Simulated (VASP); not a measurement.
# BaSr3 (Imm2) in VASP: single point with PBEsol

Aim: the single point of BaSr3 with PBEsol.

Program: VASP 6.6.1. These are calculated values, not measurements. Logs are shortened: lines on timing, memory, paths and dates and some standing lists are left out, and cuts for length are marked.

### Step 1. The cell of the first run

Symmetry: Imm2, No. 44, orthorhombic system. Conventional cell: a = 4.367 Å, b = 13.410 Å, c = 6.995 Å, α = 90.00°, β = 90.00°, γ = 90.00°. Sr (site symmetry mm2) is surrounded by 4 Ba at 3.89 to 4.37 Å and 8 Sr at 4.34 to 4.39 Å. Sr (site symmetry m) is surrounded by 2 Ba at 3.72 Å and 4 Sr at 4.19 Å. Around Ba (site symmetry mm2) lie 6 Sr at 3.72 to 3.89 Å.

The cell comes from a database or a generator and needn't be the stable form of this composition.

### Step 2. Single point, PBEsol (Mg replaced by Ba, lengths x 1.061, strained and moved within the space group)

INCAR reads:

```
SYSTEM = BaSr3
PREC = Accurate
ENCUT = 520
EDIFF = 1E-7
ISMEAR = 0
SIGMA = 0.1
LREAL = .FALSE.
LASPH = .TRUE.
NELM = 100
ALGO = Fast
ISIF = 2
LWAVE = .FALSE.
LCHARG = .FALSE.
GGA = PS
NBANDS = 28
```

KPOINTS reads:

```
Automatic mesh
0
G
  6 6 6
  0 0 0
```

POSCAR reads:

```
BaSr3
1.0
   -2.1833339477      6.7051307928      3.4972738497
    2.1833339477     -6.7051307928      3.4972738497
    2.1833339477      6.7051307928     -3.4972738497
Sr Ba
3 1
Direct
    0.0917719061      0.5917719061      0.5000000000
    0.7757791017      0.0546188523      0.7211602494
    0.3334586029      0.0546188523      0.2788397506
    0.6323243893      0.6323243893      0.0000000000
```

Potentials or basis: VASP PAW PBE potentials, release 64 (Sr_sv, Ba_sv).

Run with:

```
cat potpaw_PBE.64/Sr_sv/POTCAR potpaw_PBE.64/Ba_sv/POTCAR > POTCAR
mpirun -np 1 vasp_std > vasp.out
```

OUTCAR:

```text
SYSTEM = BaSr3
   PREC = Accurate
   ENCUT = 520
   EDIFF = 1E-7
   ISMEAR = 0
   LREAL = .FALSE.
   LASPH = .TRUE.
   NELM = 100
   ISIF = 2
   GGA = PS

 ion  position               nearest neighbor table
   1  0.092  0.592  0.500-   4 3.89   4 3.89   3 4.34   3 4.34   2 4.34   2 4.34   4 4.37   4 4.37
                             2 4.39   3 4.39   3 4.79   2 4.79
   2  0.776  0.055  0.721-   4 3.72   4 3.72   3 4.19   3 4.19   3 4.19   3 4.19   1 4.34   1 4.34
                             1 4.39   4 4.77   1 4.79
   3  0.333  0.055  0.279-   4 3.72   4 3.72   2 4.19   2 4.19   2 4.19   2 4.19   1 4.34   1 4.34
                             1 4.39   4 4.77   1 4.79
   4  0.632  0.632  0.000-   2 3.72   2 3.72   3 3.72   3 3.72   1 3.89   1 3.89   1 4.37   1 4.37
                             3 4.77   2 4.77

  LATTYP: Found a body centered orthorhombic cell.
 ALAT       =     4.3666678954
 B/A-ratio  =     1.6018043659
 C/A-ratio  =     3.0710514074

  Lattice vectors:

 A1 = (  -2.1833339477,   6.7051307928,  -3.4972738497)
 A2 = (   2.1833339477,   6.7051307928,   3.4972738497)
 A3 = (   2.1833339477,  -6.7051307928,  -3.4972738497)

Analysis of symmetry for initial positions (statically):
=====================================================================
 Subroutine PRICEL returns:
 Original cell was already a primitive cell.

 Routine SETGRP: Setting up the symmetry group for a
 body centered orthorhombic supercell.

 Subroutine GETGRP returns: Found  4 space group operations
 (whereof  4 operations were pure point group operations)
 out of a pool of  8 trial point group operations.

The static configuration has the point symmetry C_2v.

Analysis of symmetry for dynamics (positions and initial velocities):
=====================================================================
 Subroutine PRICEL returns:
 Original cell was already a primitive cell.

 Routine SETGRP: Setting up the symmetry group for a
 body centered orthorhombic supercell.

 Subroutine GETGRP returns: Found  4 space group operations
 (whereof  4 operations were pure point group operations)
 out of a pool of  8 trial point group operations.

The dynamic configuration has the point symmetry C_2v.

 Subroutine INISYM returns: Found  4 space group operations
 (whereof  4 operations are pure point group operations),
 and found     1 'primitive' translations

----------------------------------------------------------------------------------------

                                     Primitive cell

  volume of cell :     204.7939

  direct lattice vectors                    reciprocal lattice vectors
    -2.183333948  6.705130793  3.497273850     0.000000000  0.074569761  0.142968501
     2.183333948 -6.705130793  3.497273850     0.229007569  0.000000000  0.142968501
     2.183333948  6.705130793 -3.497273850     0.229007569  0.074569761  0.000000000

  length of vectors
     7.871254694  7.871254694  7.871254694     0.161247144  0.269971219  0.240842513

  position of ions in fractional coordinates (direct lattice)
     0.091771906  0.591771906  0.500000000
     0.775779102  0.054618852  0.721160249
     0.333458603  0.054618852  0.278839751
     0.632324389  0.632324389  0.000000000

  ion indices of the primitive-cell ions
   primitive index   ion index
                 1           1
                 2           2
                 3           3
                 4           4

----------------------------------------------------------------------------------------

 KPOINTS: Automatic mesh

Automatic generation of k-mesh.
 Grid dimensions read from file:
 generate k-points for:    6    6    6

 Generating k-lattice:

  Cartesian coordinates                     Fractional coordinates (reciprocal lattice)
     0.000000000  0.012428293  0.023828084     0.166666667 -0.000000000  0.000000000
     0.038167928  0.000000000  0.023828084    -0.000000000  0.166666667  0.000000000
     0.038167928  0.012428293  0.000000000     0.000000000 -0.000000000  0.166666667

  Length of vectors
     0.026874524  0.044995203  0.040140419

  Shift w.r.t. Gamma in fractional coordinates (k-lattice)
     0.000000000  0.000000000  0.000000000

 Subroutine IBZKPT returns following result:
 ===========================================

 Found     46 irreducible k-points:

 Following reciprocal coordinates:
            Coordinates               Weight
  0.000000  0.000000  0.000000      1.000000
  0.166667 -0.000000  0.000000      4.000000
  0.333333 -0.000000  0.000000      4.000000
  0.500000 -0.000000  0.000000      2.000000
 -0.000000  0.166667  0.000000      4.000000
  0.166667  0.166667  0.000000      8.000000
[... 16 lines left out ...]
 -0.166667  0.166667  0.166667      2.000000
  0.166667  0.333333  0.166667      4.000000
 [... further k-points ...]
   k-points           NKPTS =     46   k-points in BZ     NKDIM =     46   number of bands    NBANDS=     28
   number of dos      NEDOS =    301   number of ions     NIONS =      4
   total plane-waves  NPLWV = 216000
   dimension x,y,z NGX =    60 NGY =   60 NGZ =   60
   dimension x,y,z NGXF=   120 NGYF=  120 NGZF=  120
   ions per type =               3   1
   NGX,Y,Z   is equivalent  to a cutoff of  12.67, 12.67, 12.67 a.u.
   NGXF,Y,Z  is equivalent  to a cutoff of  25.34, 25.34, 25.34 a.u.
 SYSTEM =  BaSr3
   PREC   = accura    normal or accurate (medium, high low for compatibility)
   ISTART =      0    job   : 0-new  1-cont  2-samecut
   ICHARG =      2    charge: 1-file 2-atom 10-const
   ISPIN  =      1    spin polarized calculation?
   LNONCOLLINEAR =      F non collinear calculations
   LSORBIT =      F    spin-orbit coupling
   LASPH  =      T    aspherical Exc in radial PAW
   ENCUT  =  520.0 eV  38.22 Ry    6.18 a.u.  14.64 14.64 14.64*2*pi/ulx,y,z
   NELM   =    100;   NELMIN=  2; NELMDL= -5     # of ELM steps
   EDIFF  = 0.1E-06   stopping-criterion for ELM
   LREAL  =      F    real-space projection
   EDIFFG = 0.1E-05   stopping-criterion for IOM
   NSW    =      0    number of steps for IOM
   IBRION =     -1    ionic relax: 0-MD 1-quasi-New 2-CG
   NFREE  =      0    steps in history (QN), initial steepest desc. (CG)
   ISIF   =      2    stress and relaxation
   ISYM   =      2    0-nonsym 1-usesym 2-fastsym
   POTIM  = 0.5000    time-step for ionic-motion
   TEBEG  =    0.0;   TEEND  =   0.0 temperature during run
   PSTRESS=    0.0 pullay stress
   NELECT =      40.0000    total number of electrons
   NUPDOWN=      -1.0000    fix difference up-down
   EMIN   =  10.00;   EMAX   =-10.00  energy-range for DOS
   EFERMI =   0.00;   METHOD = LEGACY
   ISMEAR =     0;   SIGMA  =   0.10  broadening in eV -4-tet -1-fermi 0-gaus
   EFERMI_NEDOS =   21; number of points for ismear=-14 and -15
   IALGO  =     68    algorithm
   IMIX   =      4    mixing-type and parameters
     AMIX     =   0.40;   BMIX     =  1.00
     AMIX_MAG =   1.60;   BMIX_MAG =  1.00
  volume/ion in A,a.u.               =      51.20       345.50
  Fermi-wavevector in a.u.,A,eV,Ry     =   0.949852  1.794959 12.275425  0.902218
  Thomas-Fermi vector in A             =   2.078173
   LORBIT       =      0    0 simple, 1 ext, 2 COOP (PROOUT), +10 PAW based schemes
   GGA     = PS    functional components
   LHFCALC =     F    Hartree Fock is set to
   AEXX    =    0.0000 exact exchange contribution
   IVDW    =     0    specifies the selected vdW correction
   LEPSILON=     F    determine dielectric tensor
   LRPA    =     F    only Hartree local field effects (RPA)
 non-spin polarized calculation
 RMM-DIIS sequential band-by-band and
 Gauss-broadening in eV      SIGMA  =   0.10
  energy-cutoff  :      520.00
  volume of cell :      204.79
 maximum number of plane-waves:      5540
 NGX is ok and might be reduce to    60
   NGX = 29   NGY = 29   NGZ = 29

 number of electron      40.0000001 magnetization

 Free energy of the ion-electron system (eV)
  ---------------------------------------------------
  ext. energy  EPLUGINS =         0.00000000
  ---------------------------------------------------
  free energy    TOTEN  =        -7.26220003 eV

  energy without entropy =       -7.23726150  energy(sigma->0) =       -7.24973076

 E-fermi :   1.7923     XC(G=0):  -7.7809

 val. band max:        1.7872129207   @ k =  -0.3333  -0.1667   0.1667
 cond. band min:       1.8058952313   @ k =  -0.1667   0.1667   0.1667
 fundamental gap:      0.0186823105
 Fermi energy:         1.7922946628

 k-point     1 :       0.0000    0.0000    0.0000
  band No.  band energies     occupation
      1     -34.5738      2.00000
      2     -34.5322      2.00000
      3     -34.5206      2.00000
      4     -26.6363      2.00000
      5     -16.6410      2.00000
      6     -16.6067      2.00000
[... 20 lines left out ...]
     27       4.0242      0.00000
     28       4.0876      0.00000

 k-point     2 :       0.1667   -0.0000    0.0000
  band No.  band energies     occupation
      1     -34.5737      2.00000
      2     -34.5314      2.00000
      3     -34.5214      2.00000
      4     -26.6364      2.00000
      5     -16.6402      2.00000
      6     -16.6014      2.00000
[... 20 lines left out ...]
     27       3.9564      0.00000
     28       4.1139      0.00000

 k-point     3 :       0.3333   -0.0000    0.0000
  band No.  band energies     occupation
      1     -34.5736      2.00000
      2     -34.5294      2.00000
      3     -34.5236      2.00000
      4     -26.6365      2.00000
      5     -16.6320      2.00000
      6     -16.5981      2.00000
[... 20 lines left out ...]
     27       3.9358      0.00000
     28       4.1488      0.00000

 k-point     4 :       0.5000   -0.0000    0.0000
  band No.  band energies     occupation
      1     -34.5735      2.00000
      2     -34.5267      2.00000
      3     -34.5264      2.00000
      4     -26.6365      2.00000
      5     -16.6254      2.00000
      6     -16.5863      2.00000
[... 20 lines left out ...]
     27       4.2205      0.00000
     28       4.2422      0.00000

 k-point     5 :      -0.0000    0.1667    0.0000
  band No.  band energies     occupation
      1     -34.5728      2.00000
      2     -34.5299      2.00000
      3     -34.5212      2.00000
      4     -26.6315      2.00000
      5     -16.6318      2.00000
      6     -16.5993      2.00000
[... 20 lines left out ...]
     27       3.9342      0.00000
     28       3.9840      0.00000

 k-point     6 :       0.1667    0.1667    0.0000
  band No.  band energies     occupation
      1     -34.5727      2.00000
      2     -34.5281      2.00000
      3     -34.5231      2.00000
      4     -26.6316      2.00000
      5     -16.6285      2.00000
      6     -16.6017      2.00000
[... 463 lines left out ...]
      5     -16.6320      2.00000
      6     -16.6242      2.00000
[... 20 lines left out ...]
     27       3.3921      0.00000
     28       3.6935      0.00000

 k-point    22 :       0.3333    0.1667    0.1667
  band No.  band energies     occupation
      1     -34.5708      2.00000
      2     -34.5239      2.00000
      3     -34.5238      2.00000
      4     -26.6219      2.00000
      5     -16.6326      2.00000
      6     -16.6250      2.00000
[... 20 lines left out ...]
     27       3.2491      0.00000
     28       3.6292      0.00000

 k-point    23 :      -0.1667    0.1667    0.1667
  band No.  band energies     occupation
      1     -34.5709      2.00000
      2     -34.5267      2.00000
      3     -34.5209      2.00000
      4     -26.6219      2.00000
      5     -16.6291      2.00000
      6     -16.6081      2.00000
[... 20 lines left out ...]
     27       3.7283      0.00000
     28       4.0156      0.00000

 k-point    24 :       0.1667    0.3333    0.1667
  band No.  band energies     occupation
      1     -34.5699      2.00000
      2     -34.5230      2.00000
      3     -34.5230      2.00000
      4     -26.6170      2.00000
      5     -16.6523      2.00000
      6     -16.6413      2.00000
[... 20 lines left out ...]
     27       3.2231      0.00000
     28       3.5339      0.00000

 [... further k-points ...]
[... 5 lines left out ...]
  --------------------------------------------------------------------------------------
  -------------------------------------------------------------------------------------
  Total        1.6251370      1.2547662     -0.7699120      0.0000000      0.0000000      0.0000000
  in kB       12.7140384      9.8164923     -6.0233018      0.0000000      0.0000000      0.0000000
  external PRESSURE =       5.5024096 kB  Pullay stress =       0.0000000 kB

 VOLUME and BASIS-vectors are now :
 -----------------------------------------------------------------------------
  energy-cutoff  :      520.00
  volume of cell :      204.79
      direct lattice vectors                 reciprocal lattice vectors
    -2.183333948  6.705130793  3.497273850     0.000000000  0.074569761  0.142968501
     2.183333948 -6.705130793  3.497273850     0.229007569  0.000000000  0.142968501
     2.183333948  6.705130793 -3.497273850     0.229007569  0.074569761  0.000000000

 POSITION                                       TOTAL-FORCE (eV/Angst)
 -----------------------------------------------------------------------------------
      2.18333      0.00000      0.64190         0.000000      0.000000      0.392116
      0.00000      9.67095      0.38203        -0.000000      0.671442     -0.055600
      0.00000      3.73931      0.38203        -0.000000     -0.671442     -0.055600
      0.00000      0.00000      4.42282         0.000000      0.000000     -0.280916
 -----------------------------------------------------------------------------------
    total drift:                                0.000000      0.000000     -0.000092

  FREE ENERGIE OF THE ION-ELECTRON SYSTEM (eV)
  ---------------------------------------------------
  free  energy   TOTEN  =        -7.2622000291 eV

  energy  without entropy=       -7.2372615004  energy(sigma->0) =       -7.24973076
```

Wall time 23 min (1 thread of Intel Xeon Platinum 8259CL at 2.50GHz (Skylake/Cascade Lake), shared host); peak memory 0.65 GiB.

What came out:

| Quantity | Value |
| --- | --- |
| Free energy | -7.2622 eV |
| Pressure | 0.6 GPa |
| Largest force | 0.674 eV/Å |
| Band gap on the k mesh | none (metal or under the smearing width) |

Forces on the atoms (eV/Å):
```
Sr   0.000  0.000  0.392
Sr   0.000  0.671 -0.056
Sr   0.000 -0.671 -0.056
Ba   0.000  0.000 -0.281
```

Stress tensor (GPa, compression positive):
```
 1.27  0.00  0.00
 0.00  0.98  0.00
 0.00  0.00 -0.60
```

Levels at points of the mesh, in eV from the Fermi level:
```csv
k point,band 17,band 18,band 19,band 20,band 21,band 22,band 23,band 24
"(0.00, 0.00, 0.00)",-3.44,-1.05,-0.50,-0.49,0.16,0.46,0.61,1.67
"(0.50, 0.00, 0.00)",-2.23,-2.16,-0.80,-0.67,-0.09,0.72,1.04,1.48
"(0.00, 0.50, 0.00)",-1.06,-1.01,-0.58,-0.41,0.19,0.62,0.67,0.84
"(0.50, 0.50, 0.00)",-1.08,-1.02,-0.15,0.07,0.31,0.35,0.49,0.76
"(0.50, 0.50, 0.50)",-2.41,-2.32,-1.06,-0.40,-0.29,0.37,1.25,1.44
```

Caveat: the PAW data sets were made with another functional, which shifts forces and pressure a little.
